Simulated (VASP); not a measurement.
# Gap, carriers and strain in NaCl, part 4 of 6

The runs below take NaCl at its given cell and follow the band edges through several levels. The start is a computed cell from the Materials Project.

VASP 6.6.1, plane waves and PAW; the level of theory is named at each step.

So far, least gap on mesh and path (eV): step 3 (bands on a dense mesh, PBEsol) 3.83; step 5 (bands with spin-orbit coupling, PBEsol, spin-orbit coupling) 3.83.

### 7. Dielectric tensor, Born charges and zone-centre modes (continued)

Level of this step: PBEsol; plane waves and PAW (Na_pv, Cl) (VASP).

Born effective charge (e), principal values of the symmetric part by kind of site:

```tsv
atom	atoms with these values	low	middle	high	mean
Na1	1	1.19	1.19	1.19	1.19
Cl2	1	-1.19	-1.19	-1.19	-1.19
```

In full for Na1:

```
1.19 0.00 0.00
0.00 1.19 0.00
0.00 0.00 1.19
```

Lines of the infrared spectrum (strongest = 100):

```tsv
position (cm⁻¹)	lines merged	squared mode dipole, relative
75	3	100
```

Transverse limit, no LO-TO splitting. The modes at Γ (shares of kinetic energy by element, %):

```tsv
mode	frequency (cm⁻¹)	symmetry	IR	Na %	Cl %
1	-2.0	acoustic	7.2e-5	42	58
2	-2.0	acoustic	7.2e-5	42	58
3	-2.0	acoustic	7.2e-5	42	58
4	74.7	T1u	0.10	58	42
5	74.7	T1u	0.10	58	42
6	74.7	T1u	0.10	58	42
```

Displacements in mode 6 (74.7 cm⁻¹), the largest set to 1:
```
Na1  0.00  0.00 -1.00
Cl2  0.00  0.00  0.68
```

### 8. Bands on the mesh of the strain series

The unstrained gap is taken on the mesh of the strained cells, so that mesh errors cancel.

File INCAR:

```
SYSTEM = NaCl
PREC = Accurate
ENCUT = 400
EDIFF = 1E-06
NELM = 100
ISMEAR = 0
SIGMA = 0.02
LREAL = .FALSE.
ALGO = Normal
GGA = PS
NBANDS = 19
LORBIT = 11
LWAVE = .FALSE.
LCHARG = .FALSE.
KPAR = 4
ISIF = 2
```

File POSCAR:

```
NaCl
1.0
    3.5021900000      0.0000000000      0.0000000000
    0.0000000000      3.5021900000      0.0000000000
    0.0000000000      0.0000000000      3.5021900000
Na Cl
1 1
Direct
    0.0000000000      0.0000000000      0.0000000000
    0.5000000000      0.5000000000      0.5000000000
```

File KPOINTS:

```
Automatic mesh
0
Gamma
8 8 8
0 0 0
```

File KPOINTS_OPT:

```
Line mode
16
Line-mode
Reciprocal
  0.00000000   0.00000000   0.00000000 GAMMA
  0.00000000   0.50000000   0.00000000 X

  0.00000000   0.50000000   0.00000000 X
  0.50000000   0.50000000   0.00000000 M

  0.50000000   0.50000000   0.00000000 M
  0.00000000   0.00000000   0.00000000 GAMMA

  0.00000000   0.00000000   0.00000000 GAMMA
  0.50000000   0.50000000   0.50000000 R

  0.50000000   0.50000000   0.50000000 R
  0.00000000   0.50000000   0.00000000 X

  0.50000000   0.50000000   0.00000000 M
  0.50000000   0.50000000   0.50000000 R
```

PAW data sets: Na_pv and Cl (PBE family, release 64).

The run is started by

```bash
> mpirun -np 4 vasp_std
```

The program printed:

```text
[... set-up lines as in an earlier step ...]
 entering main loop
       N       E                     dE             d eps       ncg     rms          rms(c)
DAV:   1     0.997028264427E+02    0.99703E+02   -0.56319E+03  1377   0.623E+02
DAV:   2     0.574740292899E+00   -0.99128E+02   -0.89563E+02  1511   0.210E+02
DAV:   3    -0.684569954145E+01   -0.74204E+01   -0.73598E+01  1602   0.559E+01
DAV:   4    -0.693661510164E+01   -0.90916E-01   -0.90850E-01  1646   0.625E+00
DAV:   5    -0.693784877246E+01   -0.12337E-02   -0.12336E-02  1572   0.777E-01    0.212E+00
DAV:   6    -0.674973851711E+01    0.18811E+00   -0.19090E-01  1679   0.264E+00    0.141E+00
DAV:   7    -0.672417329206E+01    0.25565E-01   -0.60187E-02  1844   0.135E+00    0.976E-01
DAV:   8    -0.672319863732E+01    0.97465E-03   -0.95419E-03  1441   0.672E-01    0.426E-01
DAV:   9    -0.672290460430E+01    0.29403E-03   -0.45375E-04  1625   0.112E-01    0.206E-01
DAV:  10    -0.672291892713E+01   -0.14323E-04   -0.14986E-04  1622   0.544E-02    0.170E-02
DAV:  11    -0.672291841691E+01    0.51022E-06   -0.44049E-06  1524   0.123E-02
   1 F= -.67229184E+01 E0= -.67229184E+01  d E =-.240385E-30
 Start KPOINTS_OPT (optional k-point list driver)
k-point batch [1-35\96]
       N       E                     dE             ncg
DAV:   1    -0.194105688251E+04   -0.12460E+05     1365
DAV:   2    -0.532158735006E+04   -0.33805E+04     1530
DAV:   3    -0.556685836239E+04   -0.24527E+03     1595
DAV:   4    -0.556991533257E+04   -0.30570E+01     1611
DAV:   5    -0.556995817383E+04   -0.42841E-01     1636
DAV:   6    -0.556995919981E+04   -0.10260E-02     1595
DAV:   7    -0.556995922988E+04   -0.30072E-04     1675
DAV:   8    -0.556995923070E+04   -0.82127E-06     1222
[...]
k-point batch [71-96\96]
       N       E                     dE             ncg
DAV:   1     0.308504473929E+04   -0.13428E+05      991
DAV:   2     0.533136260440E+03   -0.25519E+04     1187
DAV:   3     0.361194955611E+03   -0.17194E+03     1255
DAV:   4     0.359120212362E+03   -0.20747E+01     1214
DAV:   5     0.359092690404E+03   -0.27522E-01     1256
DAV:   6     0.359092079705E+03   -0.61070E-03     1187
DAV:   7     0.359092062679E+03   -0.17025E-04     1263
DAV:   8     0.359092062234E+03   -0.44513E-06     1021
```

Run time: 7 s. Hardware: 4 MPI ranks of AMD EPYC 9R14 (Zen 4), shared host; peak memory 0.49 GiB.

Parts of OUTCAR (step 8):

```text
   k-points           NKPTS =     35   k-points in BZ     NKDIM =     35   number of bands    NBANDS=     19

   NELECT =      14.0000    total number of electrons

 E-fermi :   0.5278

 k-point     2 :       0.1250    0.0000    0.0000
  band No.  band energies     occupation
    ...
      3     -21.5090      2.00000
      4     -12.9500      2.00000
      5      -0.6344      2.00000
      6      -0.0952      2.00000
      7      -0.0952      2.00000
      8       4.6605      0.00000
      9       8.9526      0.00000
     10       9.1167      0.00000
     11      14.6474      0.00000
     12      14.6474      0.00000
    ...

  Total       -0.3779846     -0.3779846     -0.3779846      0.0000000      0.0000000     -0.0000000
  in kB      -14.0982617    -14.0982617    -14.0982617      0.0000000      0.0000000     -0.0000000
  external PRESSURE =     -14.0982617 kB  Pullay stress =       0.0000000 kB

  FREE ENERGIE OF THE ION-ELECTRON SYSTEM (eV)
  ---------------------------------------------------
  free  energy   TOTEN  =        -6.7229184169 eV

  energy  without entropy=       -6.7229184169  energy(sigma->0) =       -6.72291842

[... 10 parts as in an earlier step ...]

[... 7 further parts left out ...]
```

This step gave:

- electronic steps: 11
- bands: 19
- irreducible k points: 35
- free energy (TOTEN): -6.723 eV
- Fermi energy: 0.5278 eV
- pressure: -1.410 GPa
- least direct gap on mesh and path: 4.334 eV

The electronic bands at the labelled points (eV, zero at the valence-band top; v1 is the highest filled band, c1 the lowest empty one):

```tsv
point	v3	v2	v1	c1	c2	c3	c4
Γ	-0.50	-0.50	-0.50	3.83	8.41	8.41	15.58
0.47 of the way	-1.83	-0.40	-0.40	5.07	9.00	9.21	13.12
X	-3.00	-0.26	-0.26	6.74	8.49	10.38	11.77
0.47 of the way	-2.72	-1.31	-0.15	6.99	7.96	10.66	11.31
M	-2.31	-2.31	0.00	5.42	9.73	10.87	10.87
0.47 of the way	-1.94	-1.62	-0.24	6.42	8.49	10.23	11.75
Γ	-0.50	-0.50	-0.50	3.83	8.41	8.41	15.58
0.47 of the way	-1.66	-1.29	-1.29	6.74	9.40	9.40	11.35
R	-1.88	-1.88	-1.88	6.96	6.96	6.96	11.66
0.53 of the way	-2.47	-1.22	-1.08	7.01	8.44	8.77	12.16
X	-3.00	-0.26	-0.26	6.74	8.49	10.38	11.77
jump to M	-2.31	-2.31	0.00	5.42	9.73	10.87	10.87
0.53 of the way	-2.08	-2.08	-1.13	6.13	8.15	8.15	12.49
R	-1.88	-1.88	-1.88	6.96	6.96	6.96	11.66
```

Of the projections kept (Na, Cl), the largest for each band there; the rest of the weight can lie on other orbitals:

```tsv
point	v3	v2	v1	c1	c2	c3	c4
Γ	Cl 0.99	Cl 0.99	Cl 0.99	Na 0.58	-	-	Na 0.67
X	Cl 0.93	Cl 1.00	Cl 1.00	Na 0.51	Cl 0.55	-	Na 1.00
M	Cl 0.97	Cl 0.97	Cl 1.00	Na 1.00	Cl 1.00	Cl 0.59	Cl 0.59
Γ	Cl 0.99	Cl 0.99	Cl 0.99	Na 0.58	-	-	Na 0.68
R	Cl 1.00	Cl 1.00	Cl 1.00	Na 1.00	Na 1.00	Na 1.00	Na 1.00
X	Cl 0.93	Cl 1.00	Cl 1.00	Na 0.51	Cl 0.55	-	Na 1.00
```

The electronic bands as a text plot (rows in eV, shown from -3.0 to 9.8 only):

```
    9.6 |    ++        ++     +       +++             +    +
    9.0 |  ++++       +  +   ++++   ++   +          ++      +
    8.5 |+++   +++   +    +++   ++++               +++  ++
    8.0 |         +++                     ++      ++  ++     +
    7.4 |         ++                        +   +++  + +      ++
    6.9 |       ++  +                   +++++++++++++   ++     ++
    6.4 |     ++     +    +++          +                     ++
    5.8 |    +        +  +   +        +                    ++
    5.3 |   +          ++     +      +                    +
    4.8 |  +                   +    +
    4.2 | +                     +
    3.7 |+                       +++
    3.1 |
    2.6 |
    2.1 |
    1.5 |
    1.0 |
    0.5 |
   -0.1 |     ****************                           **
   -0.6 |*****   **           ********                ***  **
   -1.1 |  *       *          ***   *****           **       *
   -1.7 |   *       **      **         *************          ***
   -2.2 |    *        *******                    ***      *****
   -2.7 |     ********                              ******
         Γ      X      M          Γ            R        X|M     R
```

The path shows an indirect gap of 3.83 eV (valence top at M, conduction bottom at Γ). The least direct gap is 4.33 eV.

### 9. Strained cell, atoms relaxed, strain hydrostatic -0.5 %

Strain can move atoms inside the cell where symmetry leaves them free, so a relaxation comes before the gap is read.

INCAR: that of step 8 with these lines changed.

```diff
@@ -10,3 +10,3 @@
 GGA = PS
-NBANDS = 19
+NBANDS = 13
 LORBIT = 11
@@ -15,2 +15,5 @@
 KPAR = 4
+IBRION = 2
+NSW = 30
 ISIF = 2
+EDIFFG = -0.003
```

File POSCAR:

```
NaCl
1.0
    3.4846790500      0.0000000000      0.0000000000
    0.0000000000      3.4846790500      0.0000000000
    0.0000000000      0.0000000000      3.4846790500
Na Cl
1 1
Direct
    0.0000000000      0.0000000000      0.0000000000
    0.5000000000      0.5000000000      0.5000000000
```

KPOINTS is that of step 8.

The run is started by

```bash
> mpirun -np 4 vasp_std
```

The program printed:

```text
[... set-up lines as in an earlier step ...]
 entering main loop
       N       E                     dE             d eps       ncg     rms          rms(c)
DAV:   1     0.890894640005E+02    0.89089E+02   -0.62250E+03   918   0.903E+02
DAV:   2    -0.224760363330E+00   -0.89314E+02   -0.83219E+02   993   0.254E+02
DAV:   3    -0.683236379046E+01   -0.66076E+01   -0.65736E+01  1160   0.686E+01
DAV:   4    -0.693618846135E+01   -0.10382E+00   -0.10378E+00  1025   0.953E+00
DAV:   5    -0.693853882954E+01   -0.23504E-02   -0.23503E-02  1151   0.140E+00    0.214E+00
DAV:   6    -0.675370202313E+01    0.18484E+00   -0.26114E-01  1126   0.388E+00    0.144E+00
DAV:   7    -0.672816095460E+01    0.25541E-01   -0.74942E-02  1235   0.195E+00    0.956E-01
DAV:   8    -0.672715470838E+01    0.10062E-02   -0.86406E-03   965   0.934E-01    0.352E-01
DAV:   9    -0.672697177117E+01    0.18294E-03   -0.38300E-04  1090   0.152E-01    0.184E-01
DAV:  10    -0.672699289336E+01   -0.21122E-04   -0.20476E-04   980   0.901E-02    0.218E-02
DAV:  11    -0.672699005148E+01    0.28419E-05   -0.11416E-05  1040   0.268E-02    0.555E-03
DAV:  12    -0.672699011574E+01   -0.64259E-07   -0.85130E-07   985   0.644E-03
   1 F= -.67269901E+01 E0= -.67269901E+01  d E =-.672699E+01
 curvature:   0.00 expect dE= 0.000E+00 dE for cont linesearch  0.000E+00
 trial: gam= 0.00000 g(F)=  0.000E+00 g(S)=  0.000E+00 ort = 0.000E+00 (trialstep = 0.100E+01)
 search vector abs. value=  0.100E-09
 reached required accuracy - stopping structural energy minimisation
```

The job ended after 2.8 s (4 MPI ranks; peak memory 0.42 GiB; 8.4 s of CPU time).

Parts of OUTCAR (step 9):

```text
   ENCUT  =  400.0 eV  29.40 Ry    5.42 a.u.   5.68  5.68  5.68*2*pi/ulx,y,z

   NELECT =      14.0000    total number of electrons

 E-fermi :   0.6572

 k-point     1 :       0.0000    0.0000    0.0000
  band No.  band energies     occupation
    ...
      3     -21.3906      2.00000
      4     -12.9484      2.00000
      5      -0.0363      2.00000
      6      -0.0363      2.00000
      7      -0.0363      2.00000
      8       4.3587      0.00000
      9       8.8687      0.00000
     10       8.8687      0.00000
     11      16.1983      0.00000
     12      16.1983      0.00000
    ...

  Total       -0.2737943     -0.2737943     -0.2737943     -0.0000000      0.0000000     -0.0000000
  in kB      -10.3668464    -10.3668464    -10.3668464     -0.0000000      0.0000000     -0.0000000
  external PRESSURE =     -10.3668464 kB  Pullay stress =       0.0000000 kB

 POSITION                                       TOTAL-FORCE (eV/Angst)
 -----------------------------------------------------------------------------------
      0.00000      0.00000      0.00000         0.000000      0.000000      0.000000
      1.74234      1.74234      1.74234         0.000000      0.000000      0.000000
 -----------------------------------------------------------------------------------
    total drift:                                0.000000     -0.000000     -0.000000

  FREE ENERGIE OF THE ION-ELECTRON SYSTEM (eV)
  ---------------------------------------------------
  free  energy   TOTEN  =        -6.7269901157 eV

  energy  without entropy=       -6.7269901157  energy(sigma->0) =       -6.72699012

[... 6 parts as in an earlier step ...]

[... 11 further parts left out ...]
```

CONTCAR:

```
NaCl
   1.00000000000000
     3.4846790500000000    0.0000000000000000    0.0000000000000000
     0.0000000000000000    3.4846790500000000    0.0000000000000000
     0.0000000000000000    0.0000000000000000    3.4846790500000000
  Na              Cl
     1     1
Direct
     0.0000000000000000    0.0000000000000000    0.0000000000000000
     0.5000000000000000    0.5000000000000000    0.5000000000000000
```

The forces vanish from the start, and no atom moves.

Numbers from this step:

```
electronic steps               : 12
bands                          : 13
free energy (TOTEN)            : -6.727 eV
Fermi energy                   : 0.6572 eV
pressure                       : -1.037 GPa
gap on the k-mesh              : 3.882 eV
least direct gap on the k-mesh : 4.395 eV
```

### 10. Bands of the strained cell, strain hydrostatic -0.5 %

The gap is read at the strained, relaxed geometry.

INCAR: that of step 9 with these lines changed.

```diff
@@ -10,3 +10,3 @@
 GGA = PS
-NBANDS = 13
+NBANDS = 19
 LORBIT = 11
@@ -15,5 +15,2 @@
 KPAR = 4
-IBRION = 2
-NSW = 30
 ISIF = 2
-EDIFFG = -0.003
```

POSCAR is that of step 9.

KPOINTS is that of step 9.

KPOINTS_OPT is that of step 8.

The run is started by

```bash
> mpirun -np 4 vasp_std
```

The program printed:

```text
[... set-up lines as in an earlier step ...]
 entering main loop
       N       E                     dE             d eps       ncg     rms          rms(c)
DAV:   1     0.965887397908E+02    0.96589E+02   -0.55001E+03  1382   0.616E+02
DAV:   2    -0.303931800520E+00   -0.96893E+02   -0.88257E+02  1537   0.210E+02
DAV:   3    -0.686103286831E+01   -0.65571E+01   -0.65072E+01  1658   0.530E+01
DAV:   4    -0.693756803891E+01   -0.76535E-01   -0.76485E-01  1638   0.582E+00
DAV:   5    -0.693859333040E+01   -0.10253E-02   -0.10252E-02  1599   0.712E-01    0.214E+00
DAV:   6    -0.675354901500E+01    0.18504E+00   -0.18494E-01  1649   0.265E+00    0.142E+00
DAV:   7    -0.672823444431E+01    0.25315E-01   -0.59357E-02  1845   0.136E+00    0.982E-01
DAV:   8    -0.672726707603E+01    0.96737E-03   -0.93761E-03  1444   0.672E-01    0.430E-01
DAV:   9    -0.672697554928E+01    0.29153E-03   -0.46009E-04  1601   0.114E-01    0.202E-01
DAV:  10    -0.672699044256E+01   -0.14893E-04   -0.13587E-04  1642   0.532E-02    0.168E-02
DAV:  11    -0.672698989336E+01    0.54920E-06   -0.40200E-06  1550   0.121E-02
   1 F= -.67269899E+01 E0= -.67269899E+01  d E =-.826531E-56
 Start KPOINTS_OPT (optional k-point list driver)
k-point batch [1-35\96]
       N       E                     dE             ncg
DAV:   1    -0.189462804376E+04   -0.12715E+05     1350
DAV:   2    -0.527246448550E+04   -0.33778E+04     1480
DAV:   3    -0.552091001395E+04   -0.24845E+03     1602
DAV:   4    -0.552406663690E+04   -0.31566E+01     1626
DAV:   5    -0.552410804276E+04   -0.41406E-01     1590
DAV:   6    -0.552410899352E+04   -0.95077E-03     1661
DAV:   7    -0.552410902054E+04   -0.27020E-04     1601
DAV:   8    -0.552410902125E+04   -0.70961E-06     1322
[...]
k-point batch [71-96\96]
       N       E                     dE             ncg
DAV:   1     0.328717767117E+04   -0.13852E+05     1007
DAV:   2     0.772136605093E+03   -0.25150E+04     1173
DAV:   3     0.602016201866E+03   -0.17012E+03     1236
DAV:   4     0.599998544675E+03   -0.20177E+01     1295
DAV:   5     0.599973209200E+03   -0.25335E-01     1212
DAV:   6     0.599972658490E+03   -0.55071E-03     1269
DAV:   7     0.599972643385E+03   -0.15105E-04     1198
DAV:   8     0.599972643000E+03   -0.38490E-06     1068
```

Elapsed: 7.2 s, on 4 MPI ranks; peak memory 0.49 GiB.

OUTCAR, selected parts (step 10):

```text
   NELECT =      14.0000    total number of electrons

 E-fermi :   0.6952

 k-point     1 :       0.0000    0.0000    0.0000
  band No.  band energies     occupation
    ...
      3     -21.3901      2.00000
      4     -12.9483      2.00000
      5      -0.0363      2.00000
      6      -0.0363      2.00000
      7      -0.0363      2.00000
      8       4.3585      0.00000
      9       8.8686      0.00000
     10       8.8686      0.00000
     11      16.1983      0.00000
     12      16.1983      0.00000
    ...

  Total       -0.2778682     -0.2778682     -0.2778682     -0.0000000     -0.0000000      0.0000000
  in kB      -10.5211000    -10.5211000    -10.5211000     -0.0000000     -0.0000000      0.0000000
  external PRESSURE =     -10.5211000 kB  Pullay stress =       0.0000000 kB

 POSITION                                       TOTAL-FORCE (eV/Angst)
 -----------------------------------------------------------------------------------
      0.00000      0.00000      0.00000         0.000000      0.000000      0.000000
      1.74234      1.74234      1.74234         0.000000      0.000000      0.000000
 -----------------------------------------------------------------------------------
    total drift:                               -0.000000     -0.000000     -0.000000

  FREE ENERGIE OF THE ION-ELECTRON SYSTEM (eV)
  ---------------------------------------------------
  free  energy   TOTEN  =        -6.7269898934 eV

  energy  without entropy=       -6.7269898934  energy(sigma->0) =       -6.72698989

[... 9 parts as in an earlier step ...]

[... 8 further parts left out ...]
```

Numbers from this step:

```
electronic steps                  : 11
bands                             : 19
Fermi energy                      : 0.6952 eV
pressure                          : -1.052 GPa
least gap on mesh and path        : 3.882 eV
least direct gap on mesh and path : 4.395 eV
```

Electronic bands along the path, in eV, zero at the valence-band top; v1 is the highest filled band, c1 the lowest empty one:

```tsv
point	v3	v2	v1	c1	c2	c3	c4
Γ	-0.51	-0.51	-0.51	3.88	8.39	8.39	15.72
0.47 of the way	-1.87	-0.41	-0.41	5.12	8.99	9.24	13.18
X	-3.07	-0.27	-0.27	6.79	8.59	10.37	11.80
0.47 of the way	-2.78	-1.34	-0.15	7.02	8.01	10.74	11.34
M	-2.36	-2.36	0.00	5.42	9.76	10.96	10.96
0.47 of the way	-1.98	-1.66	-0.24	6.49	8.51	10.29	11.78
Γ	-0.51	-0.51	-0.51	3.88	8.39	8.39	15.72
0.47 of the way	-1.69	-1.32	-1.32	6.81	9.44	9.44	11.41
R	-1.93	-1.93	-1.93	6.96	6.96	6.96	11.78
0.53 of the way	-2.53	-1.25	-1.11	7.05	8.45	8.83	12.21
X	-3.07	-0.27	-0.27	6.79	8.59	10.37	11.80
jump to M	-2.36	-2.36	0.00	5.42	9.76	10.96	10.96
0.47 of the way	-2.18	-2.18	-0.96	5.98	8.51	8.51	12.00
R	-1.93	-1.93	-1.93	6.96	6.96	6.96	11.78
```

Of the projections kept (Na, Cl), the largest for each band there; the rest of the weight can lie on other orbitals:

```tsv
point	v3	v2	v1	c1	c2	c3	c4
Γ	Cl 0.99	Cl 0.99	Cl 0.99	Na 0.58	-	-	Na 0.68
X	Cl 0.93	Cl 1.00	Cl 1.00	Na 0.51	Cl 0.55	-	Na 1.00
M	Cl 0.97	Cl 0.97	Cl 1.00	Na 1.00	Cl 1.00	Cl 0.58	Cl 0.58
Γ	Cl 0.99	Cl 0.99	Cl 0.99	Na 0.58	-	-	Na 0.68
R	Cl 1.00	Cl 1.00	Cl 1.00	Na 1.00	Na 1.00	Na 1.00	Na 1.00
X	Cl 0.93	Cl 1.00	Cl 1.00	Na 0.51	Cl 0.55	-	Na 1.00
```

The electronic bands as a text plot (rows in eV, shown from -3.1 to 9.9 only):

```
    9.6 |    ++        ++     +       +++             +    +
    9.1 |  ++++       +  +   +++    ++   +          ++      +
    8.5 |+++   +++  ++    +++   ++++               +++  ++
    8.0 |         ++                      ++      ++  ++     +
    7.5 |         ++                        +    ++  + +      ++
    6.9 |       ++  +                   +++++++++++++   ++     ++
    6.4 |     ++     +    ++++         +                     ++
    5.8 |    +        +  +            +                    ++
    5.3 |   +          ++     +      +                    +
    4.8 |  +                   ++   +
    4.2 | +                      + +
    3.7 |+                        +
    3.1 |
    2.6 |
    2.1 |
    1.5 |
    1.0 |
    0.4 |
   -0.1 |    *****************                          ***
   -0.6 |****    **           ********                ***  **
   -1.2 |  *       *          ***   *****          ***       *
   -1.7 |   *       **     ***         *************          ***
   -2.3 |    *        ******                     ***      *****
   -2.8 |     ********                              ******
         Γ      X      M          Γ            R        X|M     R
```

The path shows an indirect gap of 3.88 eV (valence top at M, conduction bottom at Γ). The least direct gap is 4.39 eV.

(Continued in part 5 of 6.)

[Lines on the potential files, build, host, timing and source positions are cut from VASP's logs without a mark.]

[Logs are printed without paths, hosts, clocks, repeated set-up lines and the standing remarks that a program may print on its own settings, such as how far it seeks lower states.]

[Hosts, paths, dates, database ids (printed as entryN), source tags and the programs' standing remarks are cut or masked in the printed files.]

[In band tables of VASP the shares of atoms and orbitals are scaled to a sum of 1 inside the atoms' spheres.]
